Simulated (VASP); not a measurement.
# LaGe2Ru2: how cutoff and mesh change the relaxed cell, part 2 of 2

Aim: test the relaxed volume of LaGe2Ru2 against cutoff and mesh. The starting structure is a computed structure from the Materials Project. The first relaxation on each setting starts from this cell expanded by 3 % in volume.

VASP 6.6.1.

Results so far: reference 18.30 Å³ an atom; a cutoff of 310 eV 18.24 Å³ an atom.

## Step 4: Relaxation with a 4×4×4 mesh

Level of this step: PBEsol; plane waves and PAW (La, Ru_pv, Ge_d) (VASP).

Against step 2 the input has a 4×4×4 mesh. This run starts from the cell of an earlier relaxation, which isn't shown; the restart sets up the plane waves anew.

INCAR reads:

```
SYSTEM = LaGe2Ru2
PREC = Accurate
ENCUT = 450
EDIFF = 1E-06
NELM = 100
ISMEAR = 1
SIGMA = 0.15
LREAL = .FALSE.
ALGO = Normal
GGA = PS
NBANDS = 41
LASPH = .TRUE.
LORBIT = 11
LWAVE = .FALSE.
LCHARG = .FALSE.
KPAR = 8
IBRION = 2
NSW = 50
ISIF = 3
EDIFFG = -0.006
```

POSCAR reads:

```
LaGe2Ru2
1.0
    0.0000000000     -4.2690615607      0.0000000000
   -4.2690615607      0.0000000000      0.0000000000
    2.1345307804     -2.1345307804     -5.0169015762
La Ru Ge
1 2 2
Direct
    0.0000000000      0.0000000000      0.0000000000
    0.7500000000      0.7500000000      0.5000000000
    0.2500000000      0.2500000000      0.5000000000
    0.3657206126      0.6342793874      0.2685587749
    0.6342793874      0.3657206126      0.7314412251
```

KPOINTS reads:

```
Automatic mesh
0
Gamma
4 4 4
0 0 0
```

Potentials, in the order of the species: La, Ru_pv and Ge_d (PBE family, release 64).

Launch:

```console
$ mpirun -np 8 vasp_std
```

The log of the run:

```text
[... set-up lines as in an earlier step ...]
 entering main loop
       N       E                     dE             d eps       ncg     rms          rms(c)
DAV:   1     0.786619861810E+03    0.78662E+03   -0.28193E+04  1331   0.335E+03
DAV:   2     0.107146073805E+03   -0.67947E+03   -0.64500E+03  1082   0.799E+02
DAV:   3    -0.234761275244E+02   -0.13062E+03   -0.12459E+03  1158   0.234E+02
DAV:   4    -0.394037558758E+02   -0.15928E+02   -0.15223E+02  1675   0.779E+01
[...]
DAV:  14    -0.389855289535E+02   -0.77356E-05   -0.30752E-05  1596   0.169E-02    0.798E-03
DAV:  15    -0.389855315172E+02   -0.25637E-05   -0.18895E-05  1491   0.147E-02    0.217E-03
DAV:  16    -0.389855314431E+02    0.74151E-07   -0.30310E-06  1436   0.770E-03
   1 F= -.38985531E+02 E0= -.38983648E+02  d E =-.389855E+02
[... from here on, the cycles between the ionic steps are left out ...]
   2 F= -.38985506E+02 E0= -.38983613E+02  d E =0.258492E-04
   3 F= -.38985544E+02 E0= -.38983657E+02  d E =-.127111E-04
   4 F= -.38985544E+02 E0= -.38983657E+02  d E =-.128908E-04
   5 F= -.38985542E+02 E0= -.38983655E+02  d E =-.100724E-04
   6 F= -.38985544E+02 E0= -.38983657E+02  d E =-.121172E-04
[...]
reached required accuracy - stopping structural energy minimisation
```

Wall time 29 s (8 MPI ranks of Intel Xeon 6975P-C (Granite Rapids), shared host); peak memory 1.9 GiB; 3 min of CPU time.

OUTCAR, selected parts (step 4):

```text
  Total        0.0181978      0.0181978      0.0173538      0.0000000      0.0000000     -0.0000000
  in kB        0.3190358      0.3190358      0.3042394      0.0000000      0.0000000     -0.0000000
  external PRESSURE =       0.3141037 kB  Pullay stress =       0.0000000 kB

 POSITION                                       TOTAL-FORCE (eV/Angst)
 -----------------------------------------------------------------------------------
     -0.00000     -0.00000     -0.00000         0.000000      0.000000     -0.000000
     -2.13417     -4.26833     -2.50809        -0.000000      0.000000      0.000000
      0.00000     -2.13417     -2.50809         0.000000     -0.000000      0.000000
     -2.13417     -2.13417     -1.34711        -0.000000      0.000000      0.005302
     -0.00000     -4.26833     -3.66906         0.000000     -0.000000     -0.005302
 -----------------------------------------------------------------------------------
    total drift:                                0.000000     -0.000000     -0.000000

  FREE ENERGIE OF THE ION-ELECTRON SYSTEM (eV)
  ---------------------------------------------------
  free  energy   TOTEN  =       -38.9855435602 eV

  energy  without entropy=      -38.9798843756  energy(sigma->0) =      -38.98365717

[... 1 part as in an earlier step ...]

[... 3 further parts left out ...]
[key lines of the parts left out:]
E-fermi :   9.4123
```

With a 4×4×4 mesh the cell ends at 18.278 Å³ an atom, -0.14 % from the reference.

## Step 5: Relaxation with a cutoff of 600 eV

Against step 2 the input has ENCUT = 600. This run starts from the cell of an earlier relaxation, which isn't shown; the restart sets up the plane waves anew.

Edit INCAR of step 4 so:

```diff
@@ -2,3 +2,3 @@
 PREC = Accurate
-ENCUT = 450
+ENCUT = 600
 EDIFF = 1E-06
```

POSCAR reads:

```
LaGe2Ru2
1.0
    0.0000000000     -4.2715542967      0.0000000000
   -4.2715542967      0.0000000000      0.0000000000
    2.1357771483     -2.1357771483     -5.0222879745
La Ru Ge
1 2 2
Direct
    0.0000000000      0.0000000000      0.0000000000
    0.7500000000      0.7500000000      0.5000000000
    0.2500000000      0.2500000000      0.5000000000
    0.3653756251      0.6346243749      0.2692487498
    0.6346243749      0.3653756251      0.7307512502
```

KPOINTS reads:

```
Automatic mesh
0
Gamma
8 8 8
0 0 0
```

Launch:

```console
$ mpirun -np 8 vasp_std
```

The log of the run:

```text
[... set-up lines as in an earlier step ...]
 entering main loop
       N       E                     dE             d eps       ncg     rms          rms(c)
DAV:   1     0.865418925364E+03    0.86542E+03   -0.33271E+04  6025   0.399E+03
DAV:   2     0.125336471706E+03   -0.74008E+03   -0.69856E+03  4870   0.889E+02
DAV:   3    -0.179879761902E+02   -0.14332E+03   -0.13635E+03  5076   0.266E+02
DAV:   4    -0.389648466968E+02   -0.20977E+02   -0.19860E+02  7603   0.871E+01
[...]
DAV:  14    -0.389601782126E+02   -0.17427E-04   -0.80623E-05  7004   0.300E-02    0.977E-03
DAV:  15    -0.389601837765E+02   -0.55638E-05   -0.65399E-05  7522   0.271E-02    0.248E-03
DAV:  16    -0.389601838518E+02   -0.75324E-07   -0.57386E-06  6604   0.107E-02
   1 F= -.38960184E+02 E0= -.38960805E+02  d E =-.389602E+02
[...]
reached required accuracy - stopping structural energy minimisation
```

Elapsed: 32 s, on 8 MPI ranks; peak memory 3.7 GiB; 3.3 min of CPU time.

Parts of OUTCAR (step 5):

```text
  Total        0.0039607      0.0039607     -0.0029771      0.0000000      0.0000000     -0.0000000
  in kB        0.0692478      0.0692478     -0.0520515      0.0000000      0.0000000     -0.0000000
  external PRESSURE =       0.0288147 kB  Pullay stress =       0.0000000 kB

 POSITION                                       TOTAL-FORCE (eV/Angst)
 -----------------------------------------------------------------------------------
      0.00000      0.00000      0.00000         0.000000      0.000000      0.000000
     -2.13578     -4.27155     -2.51114        -0.000000     -0.000000     -0.000000
     -0.00000     -2.13578     -2.51114        -0.000000      0.000000      0.000000
     -2.13578     -2.13578     -1.35224        -0.000000      0.000000     -0.004331
     -0.00000     -4.27155     -3.67004         0.000000     -0.000000      0.004331
 -----------------------------------------------------------------------------------
    total drift:                                0.000000      0.000000      0.000000

  FREE ENERGIE OF THE ION-ELECTRON SYSTEM (eV)
  ---------------------------------------------------
  free  energy   TOTEN  =       -38.9601838518 eV

  energy  without entropy=      -38.9620484483  energy(sigma->0) =      -38.96080538

[... 2 parts as in an earlier step ...]

[... 2 further parts left out ...]
[key lines of the parts left out:]
E-fermi :   9.3894
```

With a cutoff of 600 eV the cell ends at 18.328 Å³ an atom, +0.14 % from the reference.

## Step 6: Relaxation with a 10×10×10 mesh

Against step 2 the input has a 10×10×10 mesh. This run starts from the cell of an earlier relaxation, which isn't shown; the restart sets up the plane waves anew.

Edit INCAR of step 5 so:

```diff
@@ -2,3 +2,3 @@
 PREC = Accurate
-ENCUT = 600
+ENCUT = 450
 EDIFF = 1E-06
```

POSCAR reads:

```
LaGe2Ru2
1.0
    0.0000000000     -4.2701390339      0.0000000000
   -4.2701390339      0.0000000000      0.0000000000
    2.1350695169     -2.1350695169     -5.0206762554
La Ru Ge
1 2 2
Direct
    0.0000000000      0.0000000000      0.0000000000
    0.7500000000      0.7500000000      0.5000000000
    0.2500000000      0.2500000000      0.5000000000
    0.3655358558      0.6344641442      0.2689282884
    0.6344641442      0.3655358558      0.7310717116
```

KPOINTS reads:

```
Automatic mesh
0
Gamma
10 10 10
0 0 0
```

Launch:

```console
$ mpirun -np 8 vasp_std
```

The log of the run:

```text
[... set-up lines as in an earlier step ...]
 entering main loop
       N       E                     dE             d eps       ncg     rms          rms(c)
DAV:   1     0.765713921379E+03    0.76571E+03   -0.28470E+04 10623   0.334E+03
DAV:   2     0.101222154759E+03   -0.66449E+03   -0.62688E+03  8436   0.776E+02
DAV:   3    -0.225542704894E+02   -0.12378E+03   -0.11776E+03  8912   0.232E+02
DAV:   4    -0.393193213365E+02   -0.16765E+02   -0.15819E+02 13220   0.753E+01
[...]
DAV:  14    -0.389588367915E+02   -0.85904E-05   -0.34498E-05 11288   0.194E-02    0.687E-03
DAV:  15    -0.389588385758E+02   -0.17843E-05   -0.13370E-05 13096   0.134E-02    0.391E-03
DAV:  16    -0.389588389235E+02   -0.34770E-06   -0.37539E-06 10584   0.726E-03
   1 F= -.38958839E+02 E0= -.38959933E+02  d E =-.389588E+02
[...]
N       E                     dE             d eps       ncg     rms          rms(c)
DAV:   1    -0.389606370415E+02   -0.17985E-02   -0.31777E-02 11199   0.169E+00    0.346E-01
[...]
DAV:   5    -0.389588157823E+02    0.74659E-05   -0.69287E-05 12911   0.716E-02    0.166E-02
DAV:   6    -0.389588165564E+02   -0.77410E-06   -0.93799E-06  9864   0.228E-02
   2 F= -.38958817E+02 E0= -.38959908E+02  d E =0.223671E-04
 trial-energy change:    0.000022  1 .order    0.000028   -0.000061    0.000117
 step:   0.3874(harm=  0.3444)  dis= 0.00011  next Energy=   -38.958851 (dE=-0.122E-04)
[...]
N       E                     dE             d eps       ncg     rms          rms(c)
DAV:   1    -0.389595349178E+02   -0.71914E-03   -0.11957E-02 11143   0.103E+00    0.211E-01
DAV:   2    -0.389592282694E+02    0.30665E-03   -0.65573E-03 12192   0.500E-01    0.126E-01
DAV:   3    -0.389588838143E+02    0.34446E-03   -0.14541E-03 12094   0.247E-01    0.363E-02
DAV:   4    -0.389588569738E+02    0.26840E-04   -0.20686E-04 12608   0.110E-01    0.139E-02
DAV:   5    -0.389588529628E+02    0.40110E-05   -0.23292E-05 12160   0.422E-02    0.988E-03
DAV:   6    -0.389588504936E+02    0.24692E-05   -0.33541E-06  8680   0.143E-02    0.174E-03
DAV:   7    -0.389588504819E+02    0.11707E-07   -0.29933E-07  6471   0.780E-03
   3 F= -.38958850E+02 E0= -.38959943E+02  d E =-.115584E-04
[...]
reached required accuracy - stopping structural energy minimisation
```

Run time: 66 s. Hardware: 8 MPI ranks; peak memory 3.5 GiB; 7 min of CPU time.

OUTCAR, selected parts (step 6):

```text
  Total        0.0046876      0.0046876     -0.0057193      0.0000000      0.0000000     -0.0000000
  in kB        0.0820790      0.0820790     -0.1001443      0.0000000      0.0000000     -0.0000000
  external PRESSURE =       0.0213379 kB  Pullay stress =       0.0000000 kB

 POSITION                                       TOTAL-FORCE (eV/Angst)
 -----------------------------------------------------------------------------------
      0.00000     -0.00000     -0.00000         0.000000      0.000000      0.000000
     -2.13471     -4.26941     -2.50994        -0.000000      0.000000     -0.000000
     -0.00000     -2.13471     -2.50994         0.000000      0.000000      0.000000
     -2.13471     -2.13471     -1.35010        -0.000000      0.000000     -0.000446
     -0.00000     -4.26941     -3.66977         0.000000     -0.000000      0.000446
 -----------------------------------------------------------------------------------
    total drift:                               -0.000000      0.000000      0.000000

  FREE ENERGIE OF THE ION-ELECTRON SYSTEM (eV)
  ---------------------------------------------------
  free  energy   TOTEN  =       -38.9588504819 eV

  energy  without entropy=      -38.9621291266  energy(sigma->0) =      -38.95994336

[... 1 part as in an earlier step ...]

[... 3 further parts left out ...]
[key lines of the parts left out:]
E-fermi :   9.4103
```

With a 10×10×10 mesh the cell ends at 18.300 Å³ an atom, -0.01 % from the reference.

## Step 7: The runs compared

```tsv
run	volume (Å³/atom)	change (%)	pressure left (GPa)	core minutes
reference	18.303	-	0.01	24.9
a cutoff of 310 eV	18.236	-0.36	0.05	20.8
a 4×4×4 mesh	18.278	-0.14	0.03	11.3
a cutoff of 600 eV	18.328	0.14	0.0	38.1
a 10×10×10 mesh	18.3	-0.01	0.0	41.9
```

Core minutes are wall time times ranks, summed over the relaxations behind a row (those for a bulk modulus apart), on shared hosts.

## Step 8: Results

```yaml
volume_of_the_reference: 18.30 Å³/atom
volume_against_the_reference_a_cutoff_of_310_ev: -0.36 %
volume_against_the_reference_a_4x4x4_mesh: -0.14 %
volume_against_the_reference_a_cutoff_of_600_ev: +0.14 %
volume_against_the_reference_a_10x10x10_mesh: -0.01 %
```

In words: The volume moves most with a cutoff of 310 eV: -0.36 % against the reference (450 eV, 8×8×8 mesh). On finer settings it changes by +0.14 % with a cutoff of 600 eV and -0.01 % with a 10×10×10 mesh. The relaxations stop with up to 0.05 GPa left, which at a bulk modulus of 50 GPa, to name a scale, is 0.09 % of the volume, and more along a soft axis. A cell that shrinks at the lower cutoff is the usual mark of Pulay stress, the error that a plane-wave basis makes when it is kept while the volume changes. Further runs on this material are not shown.

[Lines on the potential files, build, host, timing and source positions are cut from VASP's logs without a mark.]

[Logs are printed without paths, hosts, clocks, repeated set-up lines and the standing remarks that a program may print on its own settings, such as how far it seeks lower states.]

[Hosts, paths, dates, database ids (printed as entryN), source tags and the programs' standing remarks are cut or masked in the printed files.]
